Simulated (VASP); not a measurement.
# AlFe3C (Pm-3m) in VASP: settings compared

Aim: see how the results for AlFe3C move with the level of theory and the settings. Levels: PBEsol, BLYP+D3(BJ). Tasks: relaxation of cell and atoms.

All numbers are computed with VASP 6.6.1; they aren't measurements. Logs are shortened: lines on timing, memory, paths and dates and some standing lists are left out, and cuts for length are marked.

## 1. The cell of the first run

The structure is cubic, space group Pm-3m (No. 221). Conventional cell: a = 3.790 Å, b = 3.790 Å, c = 3.790 Å, α = 90.00°, β = 90.00°, γ = 90.00°. Within 3.5 Å of Al (site symmetry m-3m) lie 12 Fe at 2.68 Å and 8 C at 3.28 Å. Fe (site symmetry 4/mmm) has 2 C at 1.89 Å within 2.5 Å. Within 2.5 Å of C (site symmetry m-3m) lie 6 Fe at 1.89 Å.

## 2. Relaxation of cell and atoms, PBEsol, collinear spin, ferromagnetic start

INCAR

```
SYSTEM = AlFe3C
PREC = Accurate ; ENCUT = 600
EDIFF = 1E-6 ; ISMEAR = -1
SIGMA = 0.1 ; LREAL = .False.
LASPH = .True. ; NELM = 150
ALGO = Normal ; ISIF = 3
LWAVE = .False. ; LCHARG = .False.
ISPIN = 2 ; MAGMOM = 0 3.5 3.5 3.5 0
LORBIT = 11 ; LMAXMIX = 4
GGA = PS ; IBRION = 2
NSW = 100 ; EDIFFG = -0.03
```

KPOINTS

```
Automatic mesh
0
Gamma
  6 6 6
  0 0 0
```

POSCAR

```
AlFe3C
1.0
    3.7897753600      0.0000000000      0.0000000000
    0.0000000000      3.7897753600      0.0000000000
    0.0000000000      0.0000000000      3.7897753600
Al Fe C
1 3 1
Direct
    0.0000000000      0.0000000000      0.0000000000
    0.0000000000      0.5000000000      0.5000000000
    0.5000000000      0.5000000000      0.0000000000
    0.5000000000      0.0000000000      0.5000000000
    0.5000000000      0.5000000000      0.5000000000
```

Potentials or basis: VASP PAW PBE potentials, release 64 (Al, Fe, C).

Command:

```bash
$ cat potpaw_PBE.64/Al/POTCAR potpaw_PBE.64/Fe/POTCAR potpaw_PBE.64/C/POTCAR > POTCAR
$ mpirun -np 1 vasp_std > vasp.out
```

OUTCAR:

```text
SYSTEM = AlFe3C
   PREC = Accurate
   ENCUT = 600
   EDIFF = 1E-6
   ISMEAR = -1
   LREAL = .False.
   LASPH = .True.
   NELM = 150
   ISIF = 3
   ISPIN = 2
   LORBIT = 11
   GGA = PS
   IBRION = 2
   NSW = 100
   EDIFFG = -0.03

 ion  position               nearest neighbor table
   1  0.000  0.000  0.000-   2 2.68   3 2.68   4 2.68   2 2.68   4 2.68   2 2.68   3 2.68   2 2.68
                             3 2.68   4 2.68   4 2.68   3 2.68
   2  0.000  0.500  0.500-   5 1.89   5 1.89   4 2.68   1 2.68   1 2.68   3 2.68   1 2.68   4 2.68
                             1 2.68   3 2.68   4 2.68   3 2.68   3 2.68   4 2.68
   3  0.500  0.500  0.000-   5 1.89   5 1.89   4 2.68   1 2.68   2 2.68   4 2.68   2 2.68   1 2.68
                             4 2.68   4 2.68   1 2.68   2 2.68   2 2.68   1 2.68
   4  0.500  0.000  0.500-   5 1.89   5 1.89   3 2.68   1 2.68   1 2.68   3 2.68   2 2.68   3 2.68
                             2 2.68   3 2.68   1 2.68   2 2.68   1 2.68   2 2.68
   5  0.500  0.500  0.500-   2 1.89   3 1.89   4 1.89   3 1.89   4 1.89   2 1.89

  LATTYP: Found a simple cubic cell.
 ALAT       =     3.7897753600

  Lattice vectors:

 A1 = (   3.7897753600,   0.0000000000,   0.0000000000)
 A2 = (   0.0000000000,   3.7897753600,   0.0000000000)
 A3 = (   0.0000000000,   0.0000000000,   3.7897753600)

Analysis of symmetry for initial positions (statically):
=====================================================================
 Subroutine PRICEL returns:
 Original cell was already a primitive cell.

 Routine SETGRP: Setting up the symmetry group for a
 simple cubic supercell.

 Subroutine GETGRP returns: Found 48 space group operations
 (whereof 48 operations were pure point group operations)
 out of a pool of 48 trial point group operations.

The static configuration has the point symmetry O_h .

Analysis of symmetry for dynamics (positions and initial velocities):
=====================================================================
 Subroutine PRICEL returns:
 Original cell was already a primitive cell.

 Routine SETGRP: Setting up the symmetry group for a
 simple cubic supercell.

 Subroutine GETGRP returns: Found 48 space group operations
 (whereof 48 operations were pure point group operations)
 out of a pool of 48 trial point group operations.

The dynamic configuration has the point symmetry O_h .

Analysis of structural, dynamic, and magnetic symmetry:
=====================================================================
 Subroutine PRICEL returns:
 Original cell was already a primitive cell.

 Routine SETGRP: Setting up the symmetry group for a
 simple cubic supercell.

 Subroutine GETGRP returns: Found 48 space group operations
 (whereof 48 operations were pure point group operations)
 out of a pool of 48 trial point group operations.

The overall configuration has the point symmetry O_h .

 Subroutine INISYM returns: Found 48 space group operations
 (whereof 48 operations are pure point group operations),
 and found     1 'primitive' translations

----------------------------------------------------------------------------------------

                                     Primitive cell

  volume of cell :      54.4303

  direct lattice vectors                    reciprocal lattice vectors
     3.789775360  0.000000000  0.000000000     0.263867883  0.000000000  0.000000000
     0.000000000  3.789775360  0.000000000     0.000000000  0.263867883  0.000000000
     0.000000000  0.000000000  3.789775360     0.000000000  0.000000000  0.263867883

  length of vectors
     3.789775360  3.789775360  3.789775360     0.263867883  0.263867883  0.263867883

  position of ions in fractional coordinates (direct lattice)
     0.000000000  0.000000000  0.000000000
     0.000000000  0.500000000  0.500000000
     0.500000000  0.500000000  0.000000000
     0.500000000  0.000000000  0.500000000
     0.500000000  0.500000000  0.500000000

  ion indices of the primitive-cell ions
   primitive index   ion index
                 1           1
                 2           2
                 3           3
                 4           4
                 5           5

----------------------------------------------------------------------------------------

 KPOINTS: Automatic mesh

Automatic generation of k-mesh.
 Grid dimensions read from file:
 generate k-points for:    6    6    6

 Generating k-lattice:

  Cartesian coordinates                     Fractional coordinates (reciprocal lattice)
     0.043977980  0.000000000  0.000000000     0.166666667  0.000000000  0.000000000
     0.000000000  0.043977980  0.000000000     0.000000000  0.166666667  0.000000000
     0.000000000  0.000000000  0.043977980     0.000000000  0.000000000  0.166666667

  Length of vectors
     0.043977980  0.043977980  0.043977980

  Shift w.r.t. Gamma in fractional coordinates (k-lattice)
     0.000000000  0.000000000  0.000000000

 Subroutine IBZKPT returns following result:
 ===========================================

 Found     20 irreducible k-points:

 Following reciprocal coordinates:
            Coordinates               Weight
  0.000000  0.000000  0.000000      1.000000
  0.166667  0.000000  0.000000      6.000000
  0.333333  0.000000  0.000000      6.000000
  0.500000  0.000000  0.000000      3.000000
  0.166667  0.166667  0.000000     12.000000
  0.333333  0.166667  0.000000     24.000000
[... 12 lines left out ...]
  0.500000  0.500000  0.333333      6.000000
  0.500000  0.500000  0.500000      1.000000
   k-points           NKPTS =     20   k-points in BZ     NKDIM =     20   number of bands    NBANDS=     24
   number of dos      NEDOS =    301   number of ions     NIONS =      5
   total plane-waves  NPLWV =  27000
   dimension x,y,z NGX =    30 NGY =   30 NGZ =   30
   dimension x,y,z NGXF=    60 NGYF=   60 NGZF=   60
   ions per type =               1   3   1
   NGX,Y,Z   is equivalent  to a cutoff of  13.16, 13.16, 13.16 a.u.
   NGXF,Y,Z  is equivalent  to a cutoff of  26.32, 26.32, 26.32 a.u.
 SYSTEM =  AlFe3C
   PREC   = accura    normal or accurate (medium, high low for compatibility)
   ISTART =      0    job   : 0-new  1-cont  2-samecut
   ICHARG =      2    charge: 1-file 2-atom 10-const
   ISPIN  =      2    spin polarized calculation?
   LNONCOLLINEAR =      F non collinear calculations
   LSORBIT =      F    spin-orbit coupling
   LASPH  =      T    aspherical Exc in radial PAW
   ENCUT  =  600.0 eV  44.10 Ry    6.64 a.u.   7.57  7.57  7.57*2*pi/ulx,y,z
   NELM   =    150;   NELMIN=  2; NELMDL= -5     # of ELM steps
   EDIFF  = 0.1E-05   stopping-criterion for ELM
   LREAL  =      F    real-space projection
   EDIFFG = -.3E-01   stopping-criterion for IOM
   NSW    =    100    number of steps for IOM
   IBRION =      2    ionic relax: 0-MD 1-quasi-New 2-CG
   NFREE  =      1    steps in history (QN), initial steepest desc. (CG)
   ISIF   =      3    stress and relaxation
   ISYM   =      2    0-nonsym 1-usesym 2-fastsym
   POTIM  = 0.5000    time-step for ionic-motion
   TEBEG  =    0.0;   TEEND  =   0.0 temperature during run
   PSTRESS=    0.0 pullay stress
   NELECT =      31.0000    total number of electrons
   NUPDOWN=      -1.0000    fix difference up-down
   EMIN   =  10.00;   EMAX   =-10.00  energy-range for DOS
   EFERMI =   0.00;   METHOD = LEGACY
   ISMEAR =    -1;   SIGMA  =   0.10  broadening in eV -4-tet -1-fermi 0-gaus
   EFERMI_NEDOS =   21; number of points for ismear=-14 and -15
   IALGO  =     38    algorithm
   IMIX   =      4    mixing-type and parameters
     AMIX     =   0.40;   BMIX     =  1.00
     AMIX_MAG =   1.60;   BMIX_MAG =  1.00
  volume/ion in A,a.u.               =      10.89        73.46
  Fermi-wavevector in a.u.,A,eV,Ry     =   1.357006  2.564370 25.054675  1.841467
  Thomas-Fermi vector in A             =   2.483961
   LORBIT       =     11    0 simple, 1 ext, 2 COOP (PROOUT), +10 PAW based schemes
   GGA     = PS    functional components
   LHFCALC =     F    Hartree Fock is set to
   AEXX    =    0.0000 exact exchange contribution
   IVDW    =     0    specifies the selected vdW correction
   LEPSILON=     F    determine dielectric tensor
   LRPA    =     F    only Hartree local field effects (RPA)
 conjugate gradient relaxation of ions
 spin polarized calculation
  energy-cutoff  :      600.00
  volume of cell :       54.43
 maximum number of plane-waves:      1856
   NGX = 15   NGY = 15   NGZ = 15

--------------------------------------- Ionic step        1  -------------------------------------------

 number of electron      31.0000000 magnetization      10.5000000

 number of electron      30.9999990 magnetization       3.0599920

 Free energy of the ion-electron system (eV)
  ---------------------------------------------------
  ext. energy  EPLUGINS =         0.00000000
  ---------------------------------------------------
  free energy    TOTEN  =       -41.59798150 eV

  energy without entropy =      -41.43724066  energy(sigma->0) =      -41.51761108

------------------------ aborting loop because EDIFF is reached ----------------------------------------

  FORCE on cell =-STRESS in cart. coord.  units (eV):
  Direction    XX          YY          ZZ          XY          YZ          ZX
  --------------------------------------------------------------------------------------
  -------------------------------------------------------------------------------------
  Total       -4.5100689     -4.5100689     -4.5100689      0.0000000      0.0000000      0.0000000
  in kB     -132.7557554   -132.7557554   -132.7557554      0.0000000      0.0000000      0.0000000
  external PRESSURE =    -132.7557554 kB  Pullay stress =       0.0000000 kB
[... 63 lines left out ...]
  energy  without entropy=      -41.4220779030  energy(sigma->0) =      -41.50747319

--------------------------------------- Ionic step        3  -------------------------------------------

 number of electron      31.0000031 magnetization       2.2233040

 Free energy of the ion-electron system (eV)
  ---------------------------------------------------
  ext. energy  EPLUGINS =         0.00000000
  ---------------------------------------------------
  free energy    TOTEN  =       -41.75159456 eV

  energy without entropy =      -41.56876361  energy(sigma->0) =      -41.66017908

 E-fermi :   7.6433     XC(G=0): -12.9202

 val. band max:        7.6091379310   @ k =   0.3333   0.1667   0.0000
 cond. band min:       7.6461312354   @ k =   0.5000   0.1667   0.0000
 fundamental gap:      0.0369933044
 Fermi energy:         7.6433409545

 spin component 1

 k-point     1 :       0.0000    0.0000    0.0000
  band No.  band energies     occupation
      1      -6.4581      1.00000
      2      -0.4194      1.00000
      3       3.9201      1.00000
      4       3.9201      1.00000
      5       3.9201      1.00000
      6       4.1481      1.00000
[... 529 lines left out ...]
     23      10.7032      0.00000
     24      18.3534      0.00000
 Fermi energy:         7.6433409545

 spin component 2

 k-point     1 :       0.0000    0.0000    0.0000
  band No.  band energies     occupation
      1      -6.4642      1.00000
      2      -0.3560      1.00000
      3       4.1943      1.00000
      4       4.1943      1.00000
      5       4.1943      1.00000
      6       4.5264      1.00000
[... 561 lines left out ...]
  FREE ENERGIE OF THE ION-ELECTRON SYSTEM (eV)
  ---------------------------------------------------
  free  energy   TOTEN  =       -41.7515945576 eV

  energy  without entropy=      -41.5687636089  energy(sigma->0) =      -41.66017908

 reached required accuracy - stopping structural energy minimisation

 total charge

# of ion       s       p       d       tot
------------------------------------------
    1        0.391   0.382   0.000   0.773
    2        0.464   0.698   6.531   7.693
    3        0.464   0.698   6.531   7.693
    4        0.464   0.698   6.531   7.693
    5        0.903   1.613   0.000   2.515
--------------------------------------------------
tot          2.686   4.090  19.592  26.369

 magnetization (x)

# of ion       s       p       d       tot
------------------------------------------
    1       -0.010  -0.026   0.000  -0.035
    2       -0.003  -0.007   0.795   0.786
    3       -0.003  -0.007   0.795   0.786
    4       -0.003  -0.007   0.795   0.786
    5       -0.006  -0.052   0.000  -0.058
--------------------------------------------------
tot         -0.024  -0.098   2.385   2.264
```

Run time: 4.4 min. Hardware: 1 thread of Oxide Virtual Turin-like, shared host; peak memory 0.18 GiB.

What came out:

```yaml
Free_energy: -41.7516 eV
Relaxed_volume: 10.17 Å³/atom
Relaxed_cell: a = 3.705 Å, b = 3.705 Å, c = 3.705 Å, α = 90.00°, β = 90.00°, γ = 90.00°
Space_group_after_relaxing_to_0.1_Å: Pm-3m (No. 221)
Energy_gained_by_relaxing: 30.7 meV/atom
Ionic_steps: 3
Pressure_after_relaxing: 0.0 GPa
Net_moment: 2.22 μB per cell
Site_moments: Al -0.04; Fe +0.79; C -0.06 μB
Valence_electrons_inside_the_program's_atomic_spheres: Al 0.77; Fe 7.69; C 2.52
```

Step by step:
```
step  energy change (eV)  largest force (eV/Å)  pressure (GPa)  volume (Å³)
   1              0.0000                0.0000          -13.28        54.43
   2              0.0051                0.0000           17.65        47.63
   3             -0.1536                0.0000            0.01        50.87
```

Final structure:
```yaml
crystal:
  lattice:
    - [3.70521, 0.00000, 0.00000]
    - [0.00000, 3.70521, 0.00000]
    - [0.00000, 0.00000, 3.70521]
  atoms:
    - { symbol: Al, position: [0.00000, 0.00000, 0.00000] }
    - { symbol: Fe, position: [0.00000, 0.50000, 0.50000] }
    - { symbol: Fe, position: [0.50000, 0.50000, 0.00000] }
    - { symbol: Fe, position: [0.50000, 0.00000, 0.50000] }
    - { symbol: C, position: [0.50000, 0.50000, 0.50000] }
```

Levels at points of the mesh, in eV from the Fermi level:
Spin up:
```csv
k point,band 12,band 13,band 14,band 15,band 16,band 17,band 18,band 19,band 20,band 21
"(0.00, 0.00, 0.00)",-1.22,-1.22,-0.91,-0.91,0.18,0.18,0.18,0.23,3.71,3.71
"(0.50, 0.00, 0.00)",-1.53,-1.14,-1.14,-0.97,-0.54,0.19,1.10,1.10,3.91,4.54
"(0.50, 0.50, 0.00)",-1.89,-1.25,-1.08,-0.90,-0.71,-0.41,0.76,0.76,2.44,5.76
"(0.50, 0.50, 0.50)",-1.97,-1.97,-1.97,-0.82,-0.82,0.09,0.09,0.09,2.62,2.62
```
Spin down:
```csv
k point,band 12,band 13,band 14,band 15,band 16,band 17
"(0.00, 0.00, 0.00)",-0.32,-0.26,-0.26,-0.26,1.00,1.00
"(0.50, 0.00, 0.00)",-0.70,-0.40,-0.28,-0.28,0.24,1.01
"(0.50, 0.50, 0.00)",-1.22,-0.81,-0.32,-0.14,0.35,0.42
"(0.50, 0.50, 0.50)",-1.25,-1.25,-1.25,0.22,0.22,0.91
```

Caveat: the PAW data sets were made with another functional, which shifts forces and pressure a little.

## 3. Relaxation of cell and atoms, BLYP+D3(BJ), collinear spin, ferromagnetic start

INCAR

```
SYSTEM = AlFe3C
PREC = Accurate
ENCUT = 600
EDIFF = 1E-6
ISMEAR = -1
SIGMA = 0.1
LREAL = .FALSE.
LASPH = .TRUE.
NELM = 150
ALGO = Normal
ISIF = 3
LWAVE = .FALSE.
LCHARG = .FALSE.
ISPIN = 2
MAGMOM = 0 3.5 3.5 3.5 0
LORBIT = 11
LMAXMIX = 4
GGA = B5
ALDAX = 1.0
AGGAX = 1.0
AGGAC = 1.0
ALDAC = 0.0
IVDW = 12
VDW_S6 = 1.0
VDW_S8 = 2.6996
VDW_A1 = 0.4298
VDW_A2 = 4.2359
IBRION = 2
NSW = 100
EDIFFG = -0.03
```

KPOINTS

```
regular mesh
0
G
  6 6 6
  0 0 0
```

POSCAR is that of step 2.

Potentials or basis: VASP PAW PBE potentials, release 64 (Al, Fe, C).

Command:

```bash
$ cat potpaw_PBE.64/Al/POTCAR potpaw_PBE.64/Fe/POTCAR potpaw_PBE.64/C/POTCAR > POTCAR
$ mpirun -np 1 vasp_std > vasp.out
```

Wall time 7 min (1 thread of Oxide Virtual Turin-like, shared host); peak memory 0.2 GiB.

It converged, with:

```yaml
Free_energy: -37.3027 eV
Relaxed_volume: 10.32 Å³/atom
Relaxed_cell: a = 3.722 Å, b = 3.722 Å, c = 3.722 Å, α = 90.00°, β = 90.00°, γ = 90.00°
Space_group_after_relaxing_to_0.1_Å: Pm-3m (No. 221)
Energy_gained_by_relaxing: 16.8 meV/atom
Ionic_steps: 3
Pressure_after_relaxing: -0.2 GPa
Net_moment: 1.97 μB per cell
Site_moments: Al -0.03; Fe +0.70; C -0.05 μB
Valence_electrons_inside_the_program's_atomic_spheres: Al 0.77; Fe 7.67; C 2.55
Dispersion_energy_per_atom: -0.780 eV
```

Step by step:
```
step  energy change (eV)  largest force (eV/Å)  pressure (GPa)  volume (Å³)
   1              0.0000                0.0000           -9.55        54.43
   2             -0.0321                0.0000            9.24        49.48
   3             -0.0840                0.0000           -0.18        51.58
```

Final structure:
```
CELL_PARAMETERS angstrom
3.72248 0.00000 0.00000
0.00000 3.72248 0.00000
0.00000 0.00000 3.72248
ATOMIC_POSITIONS crystal
Al 0.00000 0.00000 0.00000
Fe 0.00000 0.50000 0.50000
Fe 0.50000 0.50000 0.00000
Fe 0.50000 0.00000 0.50000
C 0.50000 0.50000 0.50000
```

Levels at points of the mesh, in eV from the Fermi level:
Spin up:
| k point | band 14 | band 15 | band 16 | band 17 | band 18 | band 19 |
| --- | --- | --- | --- | --- | --- | --- |
| (0.00, 0.00, 0.00) | -0.87 | -0.87 | 0.25 | 0.25 | 0.25 | 0.28 |
| (0.50, 0.00, 0.00) | -1.06 | -0.94 | -0.46 | 0.25 | 1.14 | 1.14 |
| (0.50, 0.50, 0.00) | -0.99 | -0.80 | -0.68 | -0.35 | 0.81 | 0.81 |
| (0.50, 0.50, 0.50) | -1.84 | -0.79 | -0.79 | 0.15 | 0.15 | 0.15 |
Spin down:
```
           k point  band 10  band 11  band 12  band 13  band 14  band 15  band 16  band 17  band 18  band 19
(0.00, 0.00, 0.00)    -2.90    -0.38    -0.38    -0.29    -0.29    -0.29     0.97     0.97     0.97     0.99
(0.50, 0.00, 0.00)    -1.71    -0.88    -0.71    -0.46    -0.29    -0.29     0.18     0.97     1.58     1.58
(0.50, 0.50, 0.00)    -1.53    -1.21    -1.21    -0.83    -0.36    -0.13     0.29     0.42     1.45     1.45
(0.50, 0.50, 0.50)    -1.67    -1.67    -1.23    -1.23    -1.23     0.16     0.16     0.85     0.85     0.85
```

Caveat: the PAW data sets were made with another functional, which shifts forces and pressure a little.
